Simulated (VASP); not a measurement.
# Relaxed cell of NbN: a test of cutoff and mesh

Aim: test the relaxed volume of NbN against cutoff and mesh. The starting structure is a measured crystal structure from the Crystallography Open Database. The first relaxation on each setting starts from this cell expanded by 3 % in volume.

Calculated with VASP 6.6.1; Kohn-Sham DFT with plane waves and PAW; PBEsol.

**1. The structure**

The structure is hexagonal, space group P6_3/mmc (No. 194). Conventional cell: a = 2.967 Å, b = 2.967 Å, c = 5.538 Å, α = 90.00°, β = 90.00°, γ = 120.00°. Nearest to Nb lie 6 N at 2.20 Å. Nearest to N lie 6 Nb at 2.20 Å. Farther neighbours and most contacts between anions are not listed.

Structure file:

```
Nb N
1.0
     2.96700    0.00000    0.00000
    -1.48350    2.56950    0.00000
     0.00000    0.00000    5.53800
Nb N
2 2
Direct
  0.66667 0.33333 0.75000
  0.33333 0.66667 0.25000
  0.00000 0.00000 0.50000
  0.00000 0.00000 0.00000
```

**2. Reference relaxation**

This run starts from the cell of an earlier relaxation, which isn't shown; the restart sets up the plane waves anew.

INCAR

```
SYSTEM = NbN
PREC = Accurate
ENCUT = 520
EDIFF = 1E-06
NELM = 100
ISMEAR = 1
SIGMA = 0.15
LREAL = .FALSE.
ALGO = Normal
GGA = PS
NBANDS = 24
LORBIT = 11
LWAVE = .FALSE.
LCHARG = .FALSE.
KPAR = 4
IBRION = 2
NSW = 50
ISIF = 3
EDIFFG = -0.004
```

POSCAR

```
NbN
1.0
    2.9568306988      0.0000000000      0.0000000000
   -1.4784153494      2.5606904999      0.0000000000
    0.0000000000      0.0000000000      5.5065363139
Nb N
2 2
Direct
    0.6666666667      0.3333333333      0.7500000000
    0.3333333333      0.6666666667      0.2500000000
    0.0000000000      0.0000000000      0.5000000000
    0.0000000000      0.0000000000      0.0000000000
```

KPOINTS

```
Automatic mesh
0
Gamma
14 14 6
0 0 0
```

PAW data sets: Nb_sv and N (PBE family, release 64).

Run with:

```
$ mpirun -np 4 vasp_std
```

Output:

```text
[banner, memory and clock lines left out]
running    4 mpi-ranks, on    1 nodes
 distrk:  each k-point on    1 cores,    4 groups
 distr:  one band on    1 cores,    1 groups

 POSCAR found type information on POSCAR NbN
 POSCAR found :  2 types and       4 ions
|                                                                             |
|               ----> ADVICE to this user running VASP <----                  |
|                                                                             |
|     You enforced a specific xc type in the INCAR file but a different       |
|     [... a line on the potential file left out ...]
|     I HOPE YOU KNOW WHAT YOU ARE DOING!                                     |
|                                                                             |

 LDA part: xc-table for (Slater+PW92), standard interpolation
 POSCAR, INCAR and KPOINTS ok, starting setup
 FFT: planning ... GRIDC
 FFT: planning ... GRID_SOFT
 FFT: planning ... GRID
 WAVECAR not read
 entering main loop
       N       E                     dE             d eps       ncg     rms          rms(c)
DAV:   1     0.408586990284E+03    0.40859E+03   -0.20461E+04  4608   0.161E+03
DAV:   2    -0.147629641046E+02   -0.42335E+03   -0.41286E+03  5480   0.610E+02
DAV:   3    -0.485182111487E+02   -0.33755E+02   -0.33184E+02  8216   0.135E+02
DAV:   4    -0.503428270538E+02   -0.18246E+01   -0.18199E+01  6880   0.270E+01
DAV:   5    -0.504129063192E+02   -0.70079E-01   -0.69991E-01  7680   0.532E+00    0.180E+01
DAV:   6    -0.445707648450E+02    0.58421E+01   -0.33758E+01  6984   0.386E+01    0.618E+00
DAV:   7    -0.444351530249E+02    0.13561E+00   -0.25160E+00  7936   0.109E+01    0.396E+00
DAV:   8    -0.444156946427E+02    0.19458E-01   -0.33234E-01  6592   0.380E+00    0.946E-01
DAV:   9    -0.444119998164E+02    0.36948E-02   -0.66506E-02  8432   0.193E+00    0.491E-01
DAV:  10    -0.444119893903E+02    0.10426E-04   -0.94052E-03  6696   0.918E-01    0.139E-01
DAV:  11    -0.444118961285E+02    0.93262E-04   -0.84172E-04  6648   0.292E-01    0.479E-02
DAV:  12    -0.444118935189E+02    0.26096E-05   -0.26789E-05  7352   0.458E-02    0.277E-02
DAV:  13    -0.444118930611E+02    0.45777E-06   -0.30223E-06  4712   0.234E-02
   1 F= -.44411893E+02 E0= -.44411680E+02  d E =-.444119E+02
 curvature:   0.00 expect dE= 0.000E+00 dE for cont linesearch  0.000E+00
 trial: gam= 0.00000 g(F)=  0.868E-47 g(S)=  0.453E-05 ort = 0.000E+00 (trialstep = 0.100E+01)
 search vector abs. value=  0.453E-05
 reached required accuracy - stopping structural energy minimisation
```

It took 24 s on 4 MPI ranks of AMD EPYC 7R43, shared host; peak memory 0.77 GiB; 93 s of CPU time.

Lines that name or quote the potential files are left out of all logs, and their timing lines are given in words.

From OUTCAR (step 2):

```text
ion  position               nearest neighbor table
   1  0.667  0.333  0.750-   3 2.19   4 2.19   3 2.19   4 2.19   3 2.19   4 2.19
   2  0.333  0.667  0.250-   3 2.19   4 2.19   3 2.19   4 2.19   3 2.19   4 2.19
   3  0.000  0.000  0.500-   1 2.19   2 2.19   1 2.19   2 2.19   1 2.19   2 2.19
   4  0.000  0.000  0.000-   1 2.19   2 2.19   1 2.19   2 2.19   1 2.19   2 2.19

  LATTYP: Found a hexagonal cell.
 ALAT       =     2.9568306988
 C/A-ratio  =     1.8623103163

 Subroutine GETGRP returns: Found 24 space group operations
 (whereof 12 operations were pure point group operations)

The static configuration has the point symmetry D_3d.
 The point group associated with its full space group is D_6h.

 Found     96 irreducible k-points:

   k-points           NKPTS =     96   k-points in BZ     NKDIM =     96   number of bands    NBANDS=     24

   dimension x,y,z NGX =    24 NGY =   24 NGZ =   42
   dimension x,y,z NGXF=    48 NGYF=   48 NGZF=   84

   ENCUT  =  520.0 eV  38.22 Ry    6.18 a.u.   5.50  5.50 10.24*2*pi/ulx,y,z

   NELECT =      36.0000    total number of electrons

 k-points in reciprocal lattice and weights: Automatic mesh
   0.00000000  0.00000000  0.00000000       0.001
   0.07142857  0.00000000  0.00000000       0.005
   0.14285714  0.00000000  0.00000000       0.005
   0.21428571  0.00000000  0.00000000       0.005
   0.28571429  0.00000000  0.00000000       0.005
   0.35714286  0.00000000  0.00000000       0.005
   0.42857143  0.00000000  0.00000000       0.005
   0.50000000  0.00000000  0.00000000       0.003
   0.07142857  0.07142857  0.00000000       0.005
[...]
0.28571429  0.28571429  0.50000000       0.005
   0.35714286  0.28571429  0.50000000       0.005

 average (electrostatic) potential at core
       1 -75.6169       2 -75.6169       3 -56.2735       4 -56.2735

 E-fermi :  13.7928

 k-point     1 :       0.0000    0.0000    0.0000
  band No.  band energies     occupation
    ...
     15       9.5792      2.00000
     16      10.8073      2.00000
     17      10.9933      2.00000
     18      12.6587      2.00000
     19      12.6587      2.00000
     20      14.0343     -0.04522
     21      14.0343     -0.04522
     22      14.4333     -0.00000
     23      16.3129     -0.00000
     24      17.3733      0.00000

 k-point     2 :       0.0714    0.0000    0.0000
  band No.  band energies     occupation
    ...
     15       9.4148      2.00000
     16      10.7548      2.00000
     17      10.9757      2.00000
     18      12.1922      2.00000
     19      12.8182      2.00000
     20      14.2217     -0.00040
     21      14.4973     -0.00000
     22      14.8969     -0.00000
     23      16.6761     -0.00000
     24      17.2126      0.00000

 k-point     3 :       0.1429    0.0000    0.0000
  band No.  band energies     occupation
    ...
     15       9.0008      2.00000
     16      10.4613      2.00000
     17      11.2009      2.00000
     18      11.6670      2.00000
     19      13.2870      2.00002
     20      14.6568     -0.00000
     21      15.4995     -0.00000
     22      15.5970     -0.00000
     23      16.6684     -0.00000
     24      17.2728      0.00000

  Total        0.0108367      0.0108367      0.0118801      0.0000000     -0.0000000      0.0000000
  in kB        0.4164336      0.4164336      0.4565279      0.0000000     -0.0000000      0.0000000
  external PRESSURE =       0.4297984 kB  Pullay stress =       0.0000000 kB

  energy-cutoff  :      520.00
  volume of cell :       41.69
      direct lattice vectors                 reciprocal lattice vectors
     2.956830699  0.000000000  0.000000000     0.338199952  0.195259833  0.000000000
    -1.478415349  2.560690500  0.000000000     0.000000000  0.390519666  0.000000000
     0.000000000  0.000000000  5.506536314     0.000000000  0.000000000  0.181602362

 POSITION                                       TOTAL-FORCE (eV/Angst)
 -----------------------------------------------------------------------------------
      1.47842      0.85356      4.12990         0.000000     -0.000000      0.000000
     -0.00000      1.70713      1.37663        -0.000000      0.000000      0.000000
      0.00000      0.00000      2.75327         0.000000      0.000000      0.000000
      0.00000      0.00000      0.00000         0.000000      0.000000      0.000000
 -----------------------------------------------------------------------------------
    total drift:                               -0.000000      0.000000     -0.000000

  FREE ENERGIE OF THE ION-ELECTRON SYSTEM (eV)
  ---------------------------------------------------
  free  energy   TOTEN  =       -44.4118930611 eV

  energy  without entropy=      -44.4112542076  energy(sigma->0) =      -44.41168011

 reached required accuracy - stopping structural energy minimisation

 total charge
# of ion       s       p       d       tot
------------------------------------------
    1        2.157   6.070   2.464  10.691
    2        2.157   6.070   2.464  10.691
    3        1.228   2.513   0.000   3.741
    4        1.228   2.513   0.000   3.741
--------------------------------------------------
tot          6.771  17.167   4.927  28.865

[... 3 further parts left out ...]
```

CONTCAR:

```
NbN
   1.00000000000000
     2.9568306988000002    0.0000000000000000    0.0000000000000000
    -1.4784153494000001    2.5606904999000002    0.0000000000000000
     0.0000000000000000    0.0000000000000000    5.5065363138999999
  Nb              N
     2     2
Direct
     0.6666666667000030    0.3333333332999970    0.7500000000000000
     0.3333333332999970    0.6666666667000030    0.2500000000000000
     0.0000000000000000    0.0000000000000000    0.5000000000000000
     0.0000000000000000    0.0000000000000000    0.0000000000000000
```

The PAW data sets were made with PBE, which is usual practice but a small mismatch for other functionals. The run keeps the 24 symmetry operations of its start, so it cannot find a distortion of lower symmetry.

The reference relaxation ends at 10.423 Å³ an atom. Pressures at 0.985 and 1.015 times this volume, from two more relaxations that aren't shown, give a bulk modulus of 342.0 GPa.

**3. Relaxation with a cutoff of 400 eV**

Against step 2 the input has ENCUT = 400. This run starts from the cell of an earlier relaxation, which isn't shown; the restart sets up the plane waves anew.

Changes to INCAR since step 2:

```diff
@@ -2,3 +2,3 @@
 PREC = Accurate
-ENCUT = 520
+ENCUT = 400
 EDIFF = 1E-06
```

POSCAR

```
NbN
1.0
    2.9488661837      0.0000000000      0.0000000000
   -1.4744330919      2.5537930275      0.0000000000
    0.0000000000      0.0000000000      5.4931355243
Nb N
2 2
Direct
    0.6666666667      0.3333333333      0.7500000000
    0.3333333333      0.6666666667      0.2500000000
    0.0000000000      0.0000000000      0.5000000000
    0.0000000000      0.0000000000      0.0000000000
```

KPOINTS is that of step 2.

Run with:

```
$ mpirun -np 4 vasp_std
```

Output:

```text
[banner, memory and clock lines left out]
running    4 mpi-ranks, on    1 nodes
[...]
[... a notice as in an earlier step ...]

 LDA part: xc-table for (Slater+PW92), standard interpolation
 POSCAR, INCAR and KPOINTS ok, starting setup
[...]
entering main loop
       N       E                     dE             d eps       ncg     rms          rms(c)
DAV:   1     0.324546316143E+03    0.32455E+03   -0.17845E+04  4616   0.132E+03
DAV:   2    -0.243720048606E+02   -0.34892E+03   -0.34069E+03  5720   0.512E+02
DAV:   3    -0.492691621887E+02   -0.24897E+02   -0.24683E+02  8344   0.108E+02
DAV:   4    -0.503117721291E+02   -0.10426E+01   -0.10402E+01  6600   0.190E+01
[...]
DAV:  11    -0.444061906792E+02    0.58151E-04   -0.68707E-04  6560   0.242E-01    0.396E-02
DAV:  12    -0.444061866888E+02    0.39905E-05   -0.24372E-05  7408   0.376E-02    0.188E-02
DAV:  13    -0.444061860800E+02    0.60880E-06   -0.19698E-06  4312   0.184E-02
   1 F= -.44406186E+02 E0= -.44405997E+02  d E =-.444062E+02
[...]
DAV:   8    -0.444045114902E+02    0.32816E-06   -0.12422E-06  4360   0.104E-02
   2 F= -.44404511E+02 E0= -.44404359E+02  d E =0.167459E-02
 trial-energy change:    0.001675  1 .order    0.001747   -0.002385    0.005880
 step:   0.2997(harm=  0.2886)  dis= 0.00000  next Energy=   -44.406545 (dE=-0.359E-03)
[...]
N       E                     dE             d eps       ncg     rms          rms(c)
DAV:   1    -0.444153194776E+02   -0.10808E-01   -0.36193E-01  4864   0.667E+00    0.794E-01
DAV:   2    -0.444088406991E+02    0.64788E-02   -0.30443E-02  6264   0.174E+00    0.358E-01
DAV:   3    -0.444061953661E+02    0.26453E-02   -0.97462E-03  7792   0.860E-01    0.131E-01
DAV:   4    -0.444064168287E+02   -0.22146E-03   -0.16937E-03  6880   0.173E-01    0.620E-02
DAV:   5    -0.444064773598E+02   -0.60531E-04   -0.12596E-04  7632   0.665E-02    0.452E-02
DAV:   6    -0.444065609533E+02   -0.83593E-04   -0.28310E-04  8448   0.951E-02    0.237E-02
DAV:   7    -0.444065594420E+02    0.15113E-05   -0.13374E-05  5880   0.340E-02    0.415E-03
DAV:   8    -0.444065601725E+02   -0.73049E-06   -0.66010E-07  3856   0.760E-03
   3 F= -.44406560E+02 E0= -.44406382E+02  d E =-.374093E-03
[...]
reached required accuracy - stopping structural energy minimisation
```

Elapsed: 43 s, on 4 MPI ranks; peak memory 0.58 GiB.

OUTCAR, selected parts (step 3):

```text
  Total        0.0032896      0.0032896     -0.0054416     -0.0000000      0.0000000      0.0000000
  in kB        0.1277637      0.1277637     -0.2113427     -0.0000000      0.0000000      0.0000000
  external PRESSURE =       0.0147282 kB  Pullay stress =       0.0000000 kB

 POSITION                                       TOTAL-FORCE (eV/Angst)
 -----------------------------------------------------------------------------------
      1.47309      0.85049      4.11591        -0.000000      0.000000      0.000000
     -0.00000      1.70097      1.37197         0.000000     -0.000000      0.000000
      0.00000      0.00000      2.74394        -0.000000     -0.000000      0.000000
      0.00000      0.00000      0.00000        -0.000000     -0.000000      0.000000
 -----------------------------------------------------------------------------------
    total drift:                                0.000000     -0.000000      0.000000

  FREE ENERGIE OF THE ION-ELECTRON SYSTEM (eV)
  ---------------------------------------------------
  free  energy   TOTEN  =       -44.4065601725 eV

  energy  without entropy=      -44.4060244788  energy(sigma->0) =      -44.40638161

[... 2 parts as in an earlier step ...]

[... 2 further parts left out ...]
[key lines of the parts left out:]
E-fermi :  13.9786
```

With a cutoff of 400 eV the cell ends at 10.313 Å³ an atom, -1.06 % from the reference; the bulk modulus is 352.3 GPa against 342.0 GPa.

**4. Relaxation with an 8×8×4 mesh**

Against step 2 the input has an 8×8×4 mesh. This run starts from the cell of an earlier relaxation, which isn't shown; the restart sets up the plane waves anew.

Changes to INCAR since step 3:

```diff
@@ -2,3 +2,3 @@
 PREC = Accurate
-ENCUT = 400
+ENCUT = 520
 EDIFF = 1E-06
```

POSCAR

```
NbN
1.0
    2.9585759510      0.0000000000      0.0000000000
   -1.4792879755      2.5622019326      0.0000000000
    0.0000000000      0.0000000000      5.4981568061
Nb N
2 2
Direct
    0.6666666667      0.3333333333      0.7500000000
    0.3333333333      0.6666666667      0.2500000000
    0.0000000000      0.0000000000      0.5000000000
    0.0000000000      0.0000000000      0.0000000000
```

KPOINTS

```
Automatic mesh
0
Gamma
8 8 4
0 0 0
```

Run with:

```
$ mpirun -np 4 vasp_std
```

Output:

```text
[... set-up lines as in an earlier step ...]
 entering main loop
       N       E                     dE             d eps       ncg     rms          rms(c)
DAV:   1     0.402378194759E+03    0.40238E+03   -0.20271E+04  1440   0.160E+03
DAV:   2    -0.142061070909E+02   -0.41658E+03   -0.40645E+03  1688   0.609E+02
DAV:   3    -0.485070522662E+02   -0.34301E+02   -0.33612E+02  2592   0.135E+02
DAV:   4    -0.503390434914E+02   -0.18320E+01   -0.18287E+01  2120   0.274E+01
[...]
DAV:  11    -0.444282574987E+02    0.83677E-04   -0.75629E-04  2064   0.278E-01    0.449E-02
DAV:  12    -0.444282549971E+02    0.25017E-05   -0.24700E-05  2296   0.449E-02    0.254E-02
DAV:  13    -0.444282549817E+02    0.15387E-07   -0.25667E-06  1360   0.210E-02
   1 F= -.44428255E+02 E0= -.44428805E+02  d E =-.444283E+02
[...]
2 F= -.44428245E+02 E0= -.44428795E+02  d E =0.982171E-05
[...]
3 F= -.44428253E+02 E0= -.44428802E+02  d E =0.217135E-05
[...]
4 F= -.44428254E+02 E0= -.44428804E+02  d E =0.961274E-06
[...]
reached required accuracy - stopping structural energy minimisation
```

The job ended after 21 s (4 MPI ranks; peak memory 0.57 GiB).

Parts of OUTCAR (step 4):

```text
  Total       -0.0084525     -0.0084525     -0.0137114      0.0000000     -0.0000000      0.0000000
  in kB       -0.3248985     -0.3248985     -0.5270429      0.0000000     -0.0000000      0.0000000
  external PRESSURE =      -0.3922800 kB  Pullay stress =       0.0000000 kB

 POSITION                                       TOTAL-FORCE (eV/Angst)
 -----------------------------------------------------------------------------------
      1.47933      0.85409      4.12369         0.000000      0.000000      0.000000
     -0.00000      1.70819      1.37456        -0.000000      0.000000      0.000000
      0.00000      0.00000      2.74913         0.000000      0.000000      0.000000
      0.00000      0.00000     -0.00000         0.000000      0.000000      0.000000
 -----------------------------------------------------------------------------------
    total drift:                                0.000000     -0.000000      0.000000

  FREE ENERGIE OF THE ION-ELECTRON SYSTEM (eV)
  ---------------------------------------------------
  free  energy   TOTEN  =       -44.4282540204 eV

  energy  without entropy=      -44.4299029817  energy(sigma->0) =      -44.42880367

[... 1 part as in an earlier step ...]

[... 3 further parts left out ...]
[key lines of the parts left out:]
E-fermi :  13.8059
```

With an 8×8×4 mesh the cell ends at 10.420 Å³ an atom, -0.03 % from the reference; the bulk modulus is 343.7 GPa against 342.0 GPa.

**5. Relaxation with a cutoff of 680 eV**

Against step 2 the input has ENCUT = 680. This run starts from the cell of an earlier relaxation, which isn't shown; the restart sets up the plane waves anew.

Changes to INCAR since step 4:

```diff
@@ -2,3 +2,3 @@
 PREC = Accurate
-ENCUT = 520
+ENCUT = 680
 EDIFF = 1E-06
```

POSCAR

```
NbN
1.0
    2.9563703275      0.0000000000      0.0000000000
   -1.4781851638      2.5602918067      0.0000000000
    0.0000000000      0.0000000000      5.5057960749
Nb N
2 2
Direct
    0.6666666667      0.3333333333      0.7500000000
    0.3333333333      0.6666666667      0.2500000000
    0.0000000000      0.0000000000      0.5000000000
    0.0000000000      0.0000000000      0.0000000000
```

KPOINTS

```
Automatic mesh
0
Gamma
14 14 6
0 0 0
```

Run with:

```
$ mpirun -np 4 vasp_std
```

Output:

```text
[... set-up lines as in an earlier step ...]
 entering main loop
       N       E                     dE             d eps       ncg     rms          rms(c)
DAV:   1     0.491481363635E+03    0.49148E+03   -0.23402E+04  4608   0.196E+03
DAV:   2    -0.229662285039E+01   -0.49378E+03   -0.48126E+03  4976   0.684E+02
DAV:   3    -0.478624178763E+02   -0.45566E+02   -0.44285E+02  8352   0.160E+02
DAV:   4    -0.503076021460E+02   -0.24452E+01   -0.24346E+01  6928   0.339E+01
[...]
DAV:  13    -0.444242273011E+02   -0.77810E-06   -0.19947E-05  7664   0.461E-02    0.758E-03
DAV:  14    -0.444242262102E+02    0.10909E-05   -0.70951E-06  6760   0.266E-02    0.137E-03
DAV:  15    -0.444242262137E+02   -0.34897E-08   -0.19568E-07  4200   0.425E-03
   1 F= -.44424226E+02 E0= -.44424015E+02  d E =-.444242E+02
[...]
reached required accuracy - stopping structural energy minimisation
```

Elapsed: 49 s, on 4 MPI ranks; peak memory 0.96 GiB; 3.2 min of CPU time.

[end of part 1 of 2]

[Lines on the potential files, build, host, timing and source positions are cut from VASP's logs without a mark.]

[Logs are printed without paths, hosts, clocks, repeated set-up lines and the standing remarks that a program may print on its own settings, such as how far it seeks lower states.]

[Hosts, paths, dates, database ids (printed as entryN), source tags and the programs' standing remarks are cut or masked in the printed files.]
